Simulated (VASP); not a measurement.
# The defect Pt_Cd in Na2CdCl4 (Pbam), part 2 of 2

Aim: the formation energy and local structure of the defect Pt_Cd in Na2CdCl4 (Pbam). The start is a computed cell from the Materials Project.

VASP 6.6.1, plane waves and PAW; the level of theory is named at each step.

So far. Step 6 (Reference Pt): The run ended after 3 ionic steps, 0.000 eV below its first step, once forces and stress met EDIFFG = -0.02. Step 6 (Reference Pt): Energy at zero smearing: -6.97077 eV.

### Step 7. The defect cell

This step: PBEsol; plane waves and PAW (Na, Cd, Cl, Pt) (VASP 6.6.1).

System of this step: Na12Cd5PtCl24 (Pt_Cd). The cell holds 42 atoms: 12 Na, 5 Cd, 24 Cl and 1 Pt. Its edges and angles: a = 6.937 Å, b = 11.838 Å, c = 11.698 Å, α = 90.0°, β = 90.0°, γ = 90.0°. It derives from Na2CdCl4 (Na2CdCl4 (Pbam)). Nearest the centre at fractional (0.500, 0.500, 0.667): Pt42 at 0.04 Å, Cl39 at 2.59 Å, Cl26 at 2.60 Å, Cl38 at 2.60 Å, Cl34 at 2.66 Å, Cl27 at 2.67 Å, Cl35 at 2.70 Å, Cd13 at 3.90 Å.

Atoms within 3.3 Å of the defect's centre start slightly displaced, with symmetry off, so that a distortion can develop. The atoms relax at the host's fixed cell.

The input, INCAR:

```
SYSTEM = Na12Cd5PtCl24
PREC = Normal
ENCUT = 300
EDIFF = 1E-05
NELM = 120
ISMEAR = 0
SIGMA = 0.05
LREAL = Auto
ALGO = Fast
GGA = PS
LORBIT = 11
LWAVE = True
LCHARG = .TRUE.
NCORE = 4
IBRION = 2
NSW = 50
ISIF = 2
EDIFFG = -0.03
POTIM = 0.4
MAXMIX = 40
ISYM = 0
```

The input, POSCAR:

```
Na12Cd5PtCl24
1.0
    6.9373495641      0.0000000000      0.0000000000
    0.0000000000     11.8375573621      0.0000000000
    0.0000000000      0.0000000000     11.6979441987
Na Cd Cl Pt
12 5 24 1
Direct
    0.0882721400      0.6833758400      0.1666666700
    0.9117278600      0.3166241600      0.1666666700
    0.4117278600      0.1833758400      0.1666666700
    0.5882721400      0.8166241600      0.1666666700
    0.0882721400      0.6833758400      0.5000000000
    0.9117278600      0.3166241600      0.5000000000
    0.4117278600      0.1833758400      0.5000000000
    0.5882721400      0.8166241600      0.5000000000
    0.0882721400      0.6833758400      0.8333333300
    0.9117278600      0.3166241600      0.8333333300
    0.4117278600      0.1833758400      0.8333333300
    0.5882721400      0.8166241600      0.8333333300
    0.5000000000      0.5000000000      0.0000000000
    0.0000000000      0.0000000000      0.0000000000
    0.5000000000      0.5000000000      0.3333333300
    0.0000000000      0.0000000000      0.3333333300
    0.0000000000      0.0000000000      0.6666666700
    0.7482696500      0.5438426500      0.1666666700
    0.2517303500      0.4561573500      0.1666666700
    0.1261284700      0.2046266100      0.0000000000
    0.8738715300      0.7953733900      0.0000000000
    0.6261284700      0.2953733900      0.0000000000
    0.3738715300      0.7046266100      0.0000000000
    0.2482696500      0.9561573500      0.1666666700
    0.7517303500      0.0438426500      0.1666666700
    0.7463823300      0.5408780200      0.5044607000
    0.2495858200      0.4569910600      0.4993368800
    0.1261284700      0.2046266100      0.3333333300
    0.8738715300      0.7953733900      0.3333333300
    0.6261284700      0.2953733900      0.3333333300
    0.3738715300      0.7046266100      0.3333333300
    0.2482696500      0.9561573500      0.5000000000
    0.7517303500      0.0438426500      0.5000000000
    0.7475591800      0.5411198800      0.8355723000
    0.2461933900      0.4543502100      0.8349259700
    0.1261284700      0.2046266100      0.6666666700
    0.8738715300      0.7953733900      0.6666666700
    0.6291303600      0.2934514400      0.6703108500
    0.3770114700      0.7067648900      0.6696540200
    0.2482696500      0.9561573500      0.8333333300
    0.7517303500      0.0438426500      0.8333333300
    0.5006962700      0.4985160900      0.6632270400
```

The input, KPOINTS:

```
Automatic mesh
0
Gamma
2 1 1
0 0 0
```

The projector-augmented-wave data sets are Na, Cd, Cl and Pt (PBE family, release 64).

Launch:

```console
mpirun -np 4 vasp_std
```

Run time: 44 min. Hardware: 4 MPI ranks of AMD EPYC 7R43, shared host; peak memory 0.58 GiB.

Step by step (22 of 50):

```
step  energy less that of the first step (eV)  largest force (eV/Å)
   1                                   0.0000                0.9482
   3                                  -0.3179                0.3435
   6                                  -0.3449                0.2454
   8                                  -0.3526                1.0248
  10                                  -0.4138                0.5311
  13                                  -0.4899                0.8806
  15                                  -0.5394                1.0729
  17                                  -0.5702                2.1386
  20                                  -0.8232                1.3410
  22                                  -0.8925                1.3605
  24                                  -1.0672                0.9162
  27                                  -1.1536                0.5171
  29                                  -1.2300                0.7392
  31                                  -1.2533                0.1849
  34                                  -1.2835                0.1607
  36                                  -1.2933                0.1463
  38                                  -1.3022                0.2934
  41                                  -1.3086                0.4349
  43                                  -1.3155                0.1557
  45                                  -1.3233                0.0896
  48                                  -1.3273                0.1191
  50                                  -1.3273                0.1060
```

The atoms that moved most (Å):

```
atom      dx      dy      dz  length
Cl34   0.557  -0.057   0.461   0.726
Cl27  -0.535   0.068  -0.480   0.722
Cl35   0.419   0.049  -0.178   0.458
Cl26  -0.370   0.006   0.101   0.383
Cl38  -0.096   0.280  -0.046   0.299
Cl39   0.059  -0.283  -0.024   0.290
Cd15  -0.250  -0.042  -0.026   0.255
Cd13   0.248   0.039   0.014   0.251
```

The run used up its steps with a largest force of 0.11 eV/Å at its last finished step, so it is continued.

### Step 8. Going on with the relaxation

The relaxation goes on from its last finished geometry.

INCAR: that of step 7 with these lines changed.

```diff
@@ -18,3 +18,3 @@
 EDIFFG = -0.03
-POTIM = 0.4
+POTIM = 0.25
 MAXMIX = 40
```

The input, POSCAR:

```
Na12Cd5PtCl24
1.0
    6.9373495641      0.0000000000      0.0000000000
    0.0000000000     11.8375573621      0.0000000000
    0.0000000000      0.0000000000     11.6979441987
Na Cd Cl Pt
12 5 24 1
Direct
    0.0910241455      0.6781817237      0.1644421021
    0.9087207960      0.3216918987      0.1691654744
    0.4092117440      0.1805320476      0.1660084408
    0.5904359384      0.8183574963      0.1679914106
    0.0918220595      0.6808682699      0.4986269089
    0.8997009089      0.3071944313      0.4939371518
    0.4001214739      0.1869074360      0.4983436580
    0.5896827068      0.8172248648      0.4989849010
    0.1005276794      0.6921323124      0.8396293991
    0.9083571273      0.3180071191      0.8356318281
    0.4102839403      0.1829653519      0.8348681851
    0.6007372964      0.8128468954      0.8359816702
    0.5357125389      0.5032783590      0.0011921944
    0.9980978945      0.0040044414      0.0016900882
    0.4639164913      0.4964833541      0.3310912609
    0.0015299833      0.9955911394      0.3329358004
    0.0000995663      0.9999484413      0.6675659148
    0.7458815669      0.5427884340      0.1861219155
    0.2528639714      0.4570306075      0.1466634475
    0.1243980929      0.2061181126      0.9970313523
    0.8794021219      0.8002737795      0.0043818851
    0.6264624467      0.2890679893      0.0032819693
    0.3885245820      0.7052686838      0.9991606567
    0.2501684352      0.9567822701      0.1649285332
    0.7494103806      0.0426400634      0.1696585968
    0.6930797706      0.5413631212      0.5131238327
    0.1725373045      0.4627031078      0.4582991574
    0.1204460106      0.1990348851      0.3295487386
    0.8750692848      0.7935795311      0.3366984633
    0.6112068993      0.2943718347      0.3343561107
    0.3723356582      0.7106439862      0.3308086349
    0.2506824363      0.9552016620      0.5035119400
    0.7512493185      0.0471731416      0.5031191474
    0.8279172852      0.5363316301      0.8749691875
    0.3066033045      0.4584996528      0.8196892969
    0.1222243231      0.2071565945      0.6675075277
    0.8787572762      0.7925627655      0.6664126640
    0.6152558955      0.3170628576      0.6663709942
    0.3855790278      0.6828679642      0.6675857838
    0.2484134625      0.9531366603      0.8319233402
    0.7487138544      0.0442641882      0.8309867955
    0.4993938199      0.4999324849      0.6665947299
```

KPOINTS is that of step 7.

Launch:

```console
mpirun -np 4 vasp_std
```

Elapsed: 5.4 min, on 4 MPI ranks; peak memory 0.59 GiB.

Relaxation path:

```
step  energy less that of the first step (eV)  largest force (eV/Å)
   1                                   0.0000                0.1018
   2                                  -0.0006                0.0395
   3                                  -0.0010                0.0705
   4                                  -0.0015                0.0384
   5                                  -0.0025                0.0508
   6                                  -0.0023                0.1672
   7                                  -0.0028                0.0729
   8                                  -0.0032                0.0544
   9                                  -0.0041                0.0564
  10                                  -0.0042                0.0588
  11                                  -0.0046                0.0199
```

The atoms that moved most (Å):

```
atom      dx      dy      dz  length
 Na8   0.000  -0.022   0.002   0.022
 Na6  -0.017   0.008   0.010   0.021
Na11  -0.001   0.019  -0.001   0.019
 Na9   0.014  -0.006  -0.008   0.017
Cl27  -0.010   0.001  -0.013   0.016
Cl34   0.009   0.001   0.013   0.016
Cl40   0.002  -0.014  -0.007   0.016
 Na1  -0.004  -0.014   0.001   0.014
```

This step gave:

* electronic cycles: 73
* electrons: 250
* free energy (TOTEN): -138.0749 eV
* Fermi energy: 1.668 eV

Valence density in the ab plane at fractional z = 0.667, through the centre, with atoms of Cd and Cl and Pt within 0.45 Å of it. It is the smooth field of the valence electrons, not physical close to the nuclei.

Ten steps, logarithmic in the rise over the least value, from '_' (0.0 e/Å³) to '@' (8.0 e/Å³), each cell a mean:
```
@@%%++::..____________________..--**%%
**++--....____________________..::==++
::::..____________________..::----==--
--::______________________::--++****++
==::..______........____..::++**++++**
==::..__..::======--::....::==********
::..__..--++******++--..__..::==++++==
..____..--++**==****==..____....::::..
______..::==******++--....____________
________..::====++====--....__________
__________..--==++****++--::..________
__________..--**##%%##**==::..________
__________..--++######**==::..________
__________..::--++++++==--::..________
____________....::==++++++==::..______
______________..::==********==::______
::------::..__..::++**++++**==::..__..
==++**++==::....::--++****++--..__..::
++**++****==..__....::----::..____..--
++******++--..________..__________..--
--++++++--::..____________________..::
------::....____________________..::--
##**==::..____________________..::++##
@@%%**::..__________________....==##@@
```
Columns run along a (6.9 Å), rows up along b (11.8 Å). Atoms in or near the plane, at fractional coordinates: Cd at (0.00, 0.00), Cl at (0.12, 0.21), Cl at (0.88, 0.79), Cl at (0.61, 0.32), Cl at (0.39, 0.68), Pt at (0.50, 0.50).

The run ended after 11 ionic steps, 0.005 eV below its first step, once the forces on the free atoms met EDIFFG = -0.03.

The 6 first neighbours (Cl) lie 2.63 Å from the site on average (2.58 to 2.65) in the perfect crystal and 2.66 Å on average after the relaxation (+1.1 %, spread from 2.29 to 3.38 Å).

### Step 9. Partial density of one level

Band 125 lies 1.29 eV above the host's valence-band top and is filled at this k-point; by the alignment of the summary it is the level farthest from both edges.

The input, INCAR:

```
SYSTEM = Na12Cd5PtCl24
PREC = Normal
ENCUT = 300
EDIFF = 1E-05
NELM = 120
ISMEAR = 0
SIGMA = 0.05
LREAL = Auto
ALGO = Fast
GGA = PS
LWAVE = .FALSE.
LCHARG = .FALSE.
ISYM = 0
ISTART = 1
LPARD = .TRUE.
IBAND = 125
KPUSE = 1
LSEPB = .FALSE.
LSEPK = .FALSE.
NBANDS = 150
```

The input, POSCAR:

```
Na12Cd5PtCl24
1.0
    6.9373495641      0.0000000000      0.0000000000
    0.0000000000     11.8375573621      0.0000000000
    0.0000000000      0.0000000000     11.6979441987
Na Cd Cl Pt
12 5 24 1
Direct
    0.0904813409      0.6770095080      0.1645442492
    0.9094842781      0.3227360129      0.1694232025
    0.4093662284      0.1809257095      0.1657660224
    0.5902942500      0.8182237492      0.1683717170
    0.0904655704      0.6805349003      0.4990850861
    0.8973175645      0.3078764284      0.4947503255
    0.3993135320      0.1864713686      0.4986164350
    0.5897369227      0.8153978470      0.4991897080
    0.1025335372      0.6915909342      0.8389599774
    0.9089941788      0.3185766220      0.8347829415
    0.4100738073      0.1845551773      0.8348073578
    0.6011604925      0.8133075323      0.8351679475
    0.5361377584      0.5035939489      0.0018273303
    0.9986880103      0.0037189950      0.0012084131
    0.4634619739      0.4960930971      0.3312064596
    0.0009061442      0.9957215732      0.3332860811
    0.0001753354      0.9998797791      0.6672690844
    0.7466656961      0.5434463596      0.1866437369
    0.2529180212      0.4566090072      0.1468116455
    0.1252716078      0.2059418398      0.9971964950
    0.8791839678      0.8001473320      0.0038287865
    0.6271856762      0.2893526384      0.0032052923
    0.3881333323      0.7054513805      0.9990079048
    0.2497857934      0.9566537909      0.1654431022
    0.7498933124      0.0426596050      0.1691223574
    0.6933494474      0.5420726803      0.5132692568
    0.1710928235      0.4627865763      0.4572193677
    0.1204750701      0.1992127085      0.3303074206
    0.8742540391      0.7935215725      0.3369805401
    0.6120194437      0.2943228799      0.3342802604
    0.3717896855      0.7104358907      0.3308230721
    0.2502423272      0.9541665200      0.5036559089
    0.7517511152      0.0482650091      0.5034826884
    0.8291831151      0.5363860378      0.8761029878
    0.3067847339      0.4577547064      0.8192457434
    0.1219895803      0.2073010377      0.6675377770
    0.8781703463      0.7924411861      0.6667371657
    0.6139504866      0.3173473023      0.6656041231
    0.3859341502      0.6825261182      0.6677986427
    0.2486446949      0.9519494513      0.8313235362
    0.7493955796      0.0451815571      0.8308393514
    0.4999038494      0.4999252193      0.6660915886
```

KPOINTS is that of step 8.

The WAVECAR or CHGCAR of an earlier step is read.

Launch:

```console
mpirun -np 4 vasp_std
```

Run time: 7.8 s. Hardware: 4 MPI ranks; 26 s of CPU time.

Partial charge density in the ab plane at fractional z = 0.667, through the centre, with atoms of Cd and Cl and Pt within 0.45 Å of it. It is the smooth field of the valence electrons, not physical close to the nuclei.

Ten steps, logarithmic in the rise over the least value, from '_' (0.00 Å⁻³) to '@' (0.47 Å⁻³), each cell a mean:
```
______________________________________
______________________________________
______________________________________
______________________________________
______________________________________
____________....______________________
__________..::::______________________
________________....__________________
______________..______________________
________________::--::..::::..________
__________..::..**%%##++++--::________
________..--++**%%@@@@%%##==::..______
________..--++##%%@@@@**==--..________
________..::--==--**##--......________
__________......____..________________
____________________....______________
________________________....__________
______________________..::::..________
________________________..____________
______________________________________
______________________________________
______________________________________
______________________________________
______________________________________
```
Columns run along a (6.9 Å), rows up along b (11.8 Å). Atoms in or near the plane, at fractional coordinates: Cd at (0.00, 0.00), Cl at (0.12, 0.21), Cl at (0.88, 0.79), Cl at (0.61, 0.32), Cl at (0.39, 0.68), Pt at (0.50, 0.50).

### Step 10. Putting the energies together

This step: point defect, PBEsol; plane waves and PAW (VASP 6.6.1).

This step runs nothing: it gathers the runs above.

This step gave:

| Item | Value |
| --- | --- |
| formation energy of the neutral defect | 2.626 eV |
| gap of the host | 3.670 eV |

Levels and occupations at the first k-point; a full level shows 1, which is two electrons in a run without spin and one in a spin channel. The single-particle levels (eV, zero at the valence-band top of the host):

```
       conduction bottom  valence top
q = 0               3.67         0.00
```

```
       occupation  energy (eV)
q = 0           1         0.68
q = 0           1         0.88
q = 0           1         0.99
q = 0           1         1.29
```

The formation energy is the energy of the relaxed defect cell less that of the perfect cell, with each removed atom booked to its reference and each added atom taken from it.

References, in eV an atom: Cd -1.211 (crystal P6_3/mmc) and Pt -6.971 (crystal Fm-3m). They were run at the supercell's cutoff and functional, without U, and count both elements from their own phases.

By charge state:

```
charge  formation energy, Fermi level at the valence-band top (eV)  of which image charge (eV)  shift of the far core potentials (eV)  moment (μB)  largest move from the displaced start (Å)
     0                                                       2.626                       0.000                                  0.103      no spin                                       0.74
```

The potential shift aligns the single-particle levels and is not added to the energies; levels within 0.4 eV of an edge, or in cells whose shift exceeds 0.2 eV, are left out, since at this cell size they may be band states; some may be the defect's own.

### Step 11. What came out

```
formation energy at charge 0 : 2.626 eV
gap of the host              : 3.67 eV
```

The defect Pt_Cd costs 2.63 eV with the Fermi level at the valence-band top, with every exchanged atom at the energy of its element. The 6 first neighbours (Cl) lie 2.63 Å from the site on average (2.58 to 2.65) in the perfect crystal and 2.66 Å on average after the relaxation (+1.1 %, spread from 2.29 to 3.38 Å). The supercell of 42 atoms is small, so interactions between images remain.

[Lines on the potential files, build, host, timing and source positions are cut from VASP's logs without a mark.]

[Logs are printed without paths, hosts, clocks, repeated set-up lines and the standing remarks that a program may print on its own settings, such as how far it seeks lower states.]

[Hosts, paths, dates, database ids (printed as entryN), source tags and the programs' standing remarks are cut or masked in the printed files.]

[Runs that stopped without an error message from VASP are left out.]

[In band tables of VASP the shares of atoms and orbitals are scaled to a sum of 1 inside the atoms' spheres.]
